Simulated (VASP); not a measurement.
# Y8HN8 (a cell with a defect) in VASP: single point with PBE

Aim: the single point of Y8HN8 (a cell with a defect) with PBE.

Program: VASP 6.6.1. These are calculated values, not measurements. Logs are shortened: lines on timing, memory, paths and dates and some standing lists are left out, and cuts for length are marked.

### Step 1. The cell of the first run

The cell holds a defect, 17 atoms: a = 6.897 Å, b = 6.897 Å, c = 6.897 Å, α = 60.00°, β = 60.00°, γ = 60.00°.

### Step 2. Single point, PBE

The input, INCAR:

```
  PREC = Accurate
  ENCUT = 520
  EDIFF = 1E-6
  ISMEAR = -1
  SIGMA = 0.02
  LREAL = Auto
  LASPH = True
  NELM = 80
  ALGO = Normal
  ISIF = 2
  LWAVE = False
  LCHARG = False
  GGA = PE
  NELECT = 128.0
  NBANDS = 78
```

The input, KPOINTS:

```
regular mesh
0
Gamma
  2 2 2
```

The input, POSCAR:

```
Y8HN8
1.0
    4.8770000000      4.8770000000      0.0000000000
    0.0000000000      4.8770000000      4.8770000000
    4.8770000000      0.0000000000      4.8770000000
Y N H
8 8 1
Direct
   -0.0143378262      0.0137740831     -0.0135537210
    0.5120814149      0.0138050912     -0.0137821485
   -0.0130124236      0.0186803741      0.5051344324
    0.4962118311      0.0114981442      0.4937323070
   -0.0009559800      0.5034409251     -0.0038760537
    0.4974309395      0.5154393559     -0.0124831447
   -0.0058798586      0.5097107818      0.4970425671
    0.4968711815      0.5097510371      0.4972015766
    0.2379069669      0.2508738425      0.2589013397
    0.7510306264      0.2507174638      0.2584171199
    0.2430610725      0.2712178898      0.7409900302
    0.7448240404      0.2601563825      0.7480913449
    0.2466139935      0.7520540284      0.2525759390
    0.7426825469      0.7722362807      0.2406738183
    0.2480767519      0.7534048213      0.7580522441
    0.7386349698      0.7534360310      0.7585753134
    0.1890097532     -0.0642965326      0.1843070354
```

Potentials or basis: VASP PAW PBE potentials, release 64 (Y_sv, N, H).

Run with:

```sh
cat potpaw_PBE.64/Y_sv/POTCAR potpaw_PBE.64/N/POTCAR potpaw_PBE.64/H/POTCAR > POTCAR
mpirun -np 1 vasp_std > vasp.out
```

OUTCAR:

```text
PREC = Accurate
   ENCUT = 520
   EDIFF = 1E-6
   ISMEAR = -1
   LREAL = Auto
   LASPH = True
   NELM = 80
   ISIF = 2
   GGA = PE
   NELECT = 128.0

 ion  position               nearest neighbor table
   1  0.986  0.014  0.986-  17 2.13  12 2.34  14 2.36  15 2.39  10 2.49  11 2.51  13 2.57   2 3.27
                             3 3.30   7 3.40   6 3.41   4 3.44   5 3.44   5 3.46   4 3.46   6 3.48
   2  0.512  0.014  0.986-  17 2.13  12 2.34  14 2.37  16 2.39   9 2.49  11 2.51  13 2.57   1 3.27
                             3 3.30   8 3.40   6 3.41   4 3.44   5 3.44   5 3.46   4 3.46   6 3.48
   3  0.987  0.019  0.505-  17 2.13  10 2.36   9 2.36  12 2.36  16 2.51  15 2.51  13 2.53   2 3.30
                             1 3.30   7 3.38   8 3.38   5 3.43   4 3.45   4 3.45   5 3.47   8 3.51
   4  0.496  0.011  0.494-  14 2.40   9 2.41  10 2.41  15 2.47  11 2.47  16 2.48   6 3.41   1 3.44
                             2 3.44   8 3.45   7 3.45   3 3.45   7 3.45   3 3.45   8 3.45   2 3.46
   5  0.999  0.503  0.996-  11 2.38  16 2.43  15 2.43  10 2.44   9 2.45  14 2.50   3 3.43   8 3.44
                             7 3.44   2 3.44   1 3.44   6 3.45   6 3.45   1 3.46   2 3.46   7 3.46
   6  0.497  0.515  0.988-  15 2.34  16 2.34  12 2.41  13 2.45   9 2.56  10 2.56   8 3.40   7 3.40
                             4 3.41   1 3.41   2 3.41   5 3.45   5 3.45   4 3.48   2 3.48   1 3.48
   7  0.994  0.510  0.497-  11 2.40  13 2.41   9 2.43  12 2.43  16 2.46  14 2.48   3 3.38   1 3.40
                             6 3.40   8 3.43   5 3.44   4 3.45   4 3.45   5 3.46   8 3.47   6 3.49
   8  0.497  0.510  0.497-  11 2.40  13 2.41  10 2.43  12 2.43  15 2.46  14 2.48   3 3.38   2 3.40
                             6 3.40   7 3.43   5 3.44   4 3.45   4 3.45   5 3.46   7 3.47   6 3.49
   9  0.238  0.251  0.259-   3 2.36   4 2.41   7 2.43   5 2.45   2 2.49   6 2.56
  10  0.751  0.251  0.258-   3 2.36   4 2.41   8 2.43   5 2.44   1 2.49   6 2.56
  11  0.243  0.271  0.741-   5 2.38   8 2.40   7 2.40   4 2.47   2 2.51   1 2.51
  12  0.745  0.260  0.748-   2 2.34   1 2.34   3 2.36   6 2.41   8 2.43   7 2.43
  13  0.247  0.752  0.253-  17 1.04   7 2.41   8 2.41   6 2.45   3 2.53   1 2.57   2 2.57
  14  0.743  0.772  0.241-   1 2.36   2 2.37   4 2.40   7 2.48   8 2.48   5 2.50
  15  0.248  0.753  0.758-   6 2.34   1 2.39   5 2.43   8 2.46   4 2.47   3 2.51
  16  0.739  0.753  0.759-   6 2.34   2 2.39   5 2.43   7 2.46   4 2.48   3 2.51
  17  0.189  0.936  0.184-  13 1.04   2 2.13   1 2.13   3 2.13

  LATTYP: Found a face centered cubic cell.
 ALAT       =     9.7540000000

  Lattice vectors:

 A1 = (   4.8770000000,   4.8770000000,   0.0000000000)
 A2 = (   0.0000000000,   4.8770000000,   4.8770000000)
 A3 = (   4.8770000000,   0.0000000000,   4.8770000000)

Analysis of symmetry for initial positions (statically):
=====================================================================
 Subroutine PRICEL returns:
 Original cell was already a primitive cell.

 Routine SETGRP: Setting up the symmetry group for a
 face centered cubic supercell.

 Subroutine GETGRP returns: Found  1 space group operations
 (whereof  1 operations were pure point group operations)
 out of a pool of 48 trial point group operations.

The static configuration has the point symmetry C_1 .

Analysis of symmetry for dynamics (positions and initial velocities):
=====================================================================
 Subroutine PRICEL returns:
 Original cell was already a primitive cell.

 Routine SETGRP: Setting up the symmetry group for a
 face centered cubic supercell.

 Subroutine GETGRP returns: Found  1 space group operations
 (whereof  1 operations were pure point group operations)
 out of a pool of 48 trial point group operations.

The dynamic configuration has the point symmetry C_1 .

 Subroutine INISYM returns: Found  1 space group operations
 (whereof  1 operations are pure point group operations),
 and found     1 'primitive' translations

----------------------------------------------------------------------------------------

                                     Primitive cell

  volume of cell :     232.0001

  direct lattice vectors                    reciprocal lattice vectors
     4.877000000  4.877000000  0.000000000     0.102522042  0.102522042 -0.102522042
     0.000000000  4.877000000  4.877000000    -0.102522042  0.102522042  0.102522042
     4.877000000  0.000000000  4.877000000     0.102522042 -0.102522042  0.102522042

  length of vectors
     6.897119544  6.897119544  6.897119544     0.177573386  0.177573386  0.177573386

  position of ions in fractional coordinates (direct lattice)
[... 46 lines left out ...]
 Generating k-lattice:

  Cartesian coordinates                     Fractional coordinates (reciprocal lattice)
     0.051261021  0.051261021 -0.051261021     0.500000000  0.000000000  0.000000000
    -0.051261021  0.051261021  0.051261021     0.000000000  0.500000000  0.000000000
     0.051261021 -0.051261021  0.051261021     0.000000000  0.000000000  0.500000000

  Length of vectors
     0.088786693  0.088786693  0.088786693

  Shift w.r.t. Gamma in fractional coordinates (k-lattice)
     0.000000000  0.000000000  0.000000000

 Subroutine IBZKPT returns following result:
 ===========================================

 Found      8 irreducible k-points:

 Following reciprocal coordinates:
            Coordinates               Weight
  0.000000  0.000000  0.000000      1.000000
  0.500000  0.000000  0.000000      1.000000
  0.000000  0.500000  0.000000      1.000000
  0.000000  0.000000  0.500000      1.000000
  0.500000  0.500000  0.500000      1.000000
  0.500000  0.500000  0.000000      1.000000
  0.000000  0.500000  0.500000      1.000000
  0.500000  0.000000  0.500000      1.000000
   k-points           NKPTS =      8   k-points in BZ     NKDIM =      8   number of bands    NBANDS=     78
   number of dos      NEDOS =    301   number of ions     NIONS =     17
   total plane-waves  NPLWV = 157464
   dimension x,y,z NGX =    54 NGY =   54 NGZ =   54
   dimension x,y,z NGXF=   108 NGYF=  108 NGZF=  108
   ions per type =               8   8   1
   NGX,Y,Z   is equivalent  to a cutoff of  13.02, 13.02, 13.02 a.u.
   NGXF,Y,Z  is equivalent  to a cutoff of  26.03, 26.03, 26.03 a.u.
 SYSTEM =  unknown system
   PREC   = accura    normal or accurate (medium, high low for compatibility)
   ISTART =      0    job   : 0-new  1-cont  2-samecut
   ICHARG =      2    charge: 1-file 2-atom 10-const
   ISPIN  =      1    spin polarized calculation?
   LNONCOLLINEAR =      F non collinear calculations
   LSORBIT =      F    spin-orbit coupling
   LASPH  =      T    aspherical Exc in radial PAW
   ENCUT  =  520.0 eV  38.22 Ry    6.18 a.u.  12.82 12.82 12.82*2*pi/ulx,y,z
   NELM   =     80;   NELMIN=  2; NELMDL= -5     # of ELM steps
   EDIFF  = 0.1E-05   stopping-criterion for ELM
   LREAL  =      T    real-space projection
   EDIFFG = 0.1E-04   stopping-criterion for IOM
   NSW    =      0    number of steps for IOM
   IBRION =     -1    ionic relax: 0-MD 1-quasi-New 2-CG
   NFREE  =      0    steps in history (QN), initial steepest desc. (CG)
   ISIF   =      2    stress and relaxation
   ISYM   =      2    0-nonsym 1-usesym 2-fastsym
   POTIM  = 0.5000    time-step for ionic-motion
   TEBEG  =    0.0;   TEEND  =   0.0 temperature during run
   PSTRESS=    0.0 pullay stress
   NELECT =     128.0000    total number of electrons
   NUPDOWN=      -1.0000    fix difference up-down
   EMIN   =  10.00;   EMAX   =-10.00  energy-range for DOS
   EFERMI =   0.00;   METHOD = LEGACY
   ISMEAR =    -1;   SIGMA  =   0.02  broadening in eV -4-tet -1-fermi 0-gaus
   EFERMI_NEDOS =   21; number of points for ismear=-14 and -15
   IALGO  =     38    algorithm
   IMIX   =      4    mixing-type and parameters
     AMIX     =   0.40;   BMIX     =  1.00
     AMIX_MAG =   1.60;   BMIX_MAG =  1.00
  volume/ion in A,a.u.               =      13.65        92.09
  Fermi-wavevector in a.u.,A,eV,Ry     =   1.342710  2.537353 24.529520  1.802869
  Thomas-Fermi vector in A             =   2.470842
   LORBIT       =      0    0 simple, 1 ext, 2 COOP (PROOUT), +10 PAW based schemes
   GGA     = PE    functional components
   LHFCALC =     F    Hartree Fock is set to
   AEXX    =    0.0000 exact exchange contribution
   IVDW    =     0    specifies the selected vdW correction
   LEPSILON=     F    determine dielectric tensor
   LRPA    =     F    only Hartree local field effects (RPA)
 non-spin polarized calculation
  energy-cutoff  :      520.00
  volume of cell :      232.00
 maximum number of plane-waves:      6266
 NGX is ok and might be reduce to    54
   NGX = 25   NGY = 25   NGZ = 25

 number of electron     128.0000000 magnetization

 Free energy of the ion-electron system (eV)
  ---------------------------------------------------
  ext. energy  EPLUGINS =         0.00000000
  ---------------------------------------------------
  free energy    TOTEN  =      -153.06881352 eV

  energy without entropy =     -153.06872884  energy(sigma->0) =     -153.06877118

 E-fermi :   4.4263     XC(G=0): -11.2562

 val. band max:        4.2897743661   @ k =   0.0000   0.0000   0.0000
 cond. band min:       4.5629100297   @ k =   0.0000   0.0000   0.0000
 fundamental gap:      0.2731356636
 Fermi energy:         4.4263410037

 k-point     1 :       0.0000    0.0000    0.0000
  band No.  band energies     occupation
      1     -36.5333      2.00000
      2     -36.4487      2.00000
      3     -36.4451      2.00000
      4     -36.4053      2.00000
      5     -36.3858      2.00000
      6     -36.3500      2.00000
[... 621 lines left out ...]
     75       9.3036      0.00000
     76       9.3810      0.00000
 [bands above 76 left out]

------------------------ aborting loop because EDIFF is reached ----------------------------------------

  FORCE on cell =-STRESS in cart. coord.  units (eV):
  Direction    XX          YY          ZZ          XY          YZ          ZX
  --------------------------------------------------------------------------------------
  -------------------------------------------------------------------------------------
  Total        2.5886994      2.5582163      0.9359819      1.9970797     -1.3838413      1.3904317
  in kB       17.8773829     17.6668685      6.4638277     13.7916974     -9.5567147      9.6022276
  external PRESSURE =      14.0026930 kB  Pullay stress =       0.0000000 kB

 VOLUME and BASIS-vectors are now :
 -----------------------------------------------------------------------------
  energy-cutoff  :      520.00
  volume of cell :      232.00
      direct lattice vectors                 reciprocal lattice vectors
     4.877000000  4.877000000  0.000000000     0.102522042  0.102522042 -0.102522042
     0.000000000  4.877000000  4.877000000    -0.102522042  0.102522042  0.102522042
     4.877000000  0.000000000  4.877000000     0.102522042 -0.102522042  0.102522042

 POSITION                                       TOTAL-FORCE (eV/Angst)
 -----------------------------------------------------------------------------------
      9.61797      4.87425      4.87807        -0.001497     -0.002327      0.000030
      7.30721      2.56475      4.87711         0.004537     -0.000167      0.001732
      7.27708      4.90464      2.55464         0.001363      0.000436     -0.004957
      4.82796      2.47610      2.46401         0.002063     -0.000750     -0.005851
      9.73043      7.32762      7.31338         0.004345     -0.001379      0.002369
      7.24209      4.93977      7.32992         0.002717     -0.002551      0.003026
[... 9 lines left out ...]
      7.30189      7.27683      7.37408        -0.006518      0.000133     -0.000690
      1.82067      5.48523      5.46229        -0.016979      0.015430      0.014575
 -----------------------------------------------------------------------------------
    total drift:                               -0.001536      0.000558      0.001223

  FREE ENERGIE OF THE ION-ELECTRON SYSTEM (eV)
  ---------------------------------------------------
  free  energy   TOTEN  =      -153.0688135158 eV

  energy  without entropy=     -153.0687288393  energy(sigma->0) =     -153.06877118
```

Wall time 18 min (1 thread of Intel Xeon Platinum 8375C at 2.90GHz (Ice Lake), shared host); peak memory 0.46 GiB.

Results:

- Free energy: -153.0688 eV
- Largest force: 0.028 eV/Å

Forces in eV/Å, atoms in the order of the input:
```
Y   -0.001 -0.002  0.000
Y    0.005  0.000  0.002
Y    0.001  0.000 -0.005
Y    0.002 -0.001 -0.006
Y    0.004 -0.001  0.002
Y    0.003 -0.003  0.003
Y    0.002  0.006  0.000
Y   -0.006 -0.001  0.000
N   -0.004  0.002  0.001
N    0.001  0.001  0.001
N    0.000 -0.001 -0.004
N    0.003 -0.002  0.007
N    0.018 -0.018 -0.012
N   -0.004  0.002 -0.003
N    0.000  0.002  0.000
N   -0.007  0.000 -0.001
H   -0.017  0.015  0.015
```

Caveat: the k points lie up to 0.56 Å⁻¹ apart; the cell carries a net charge on a neutralising background, which shifts energy and pressure; the cell is charged against a uniform background, so pressure and absolute levels hang on convention.
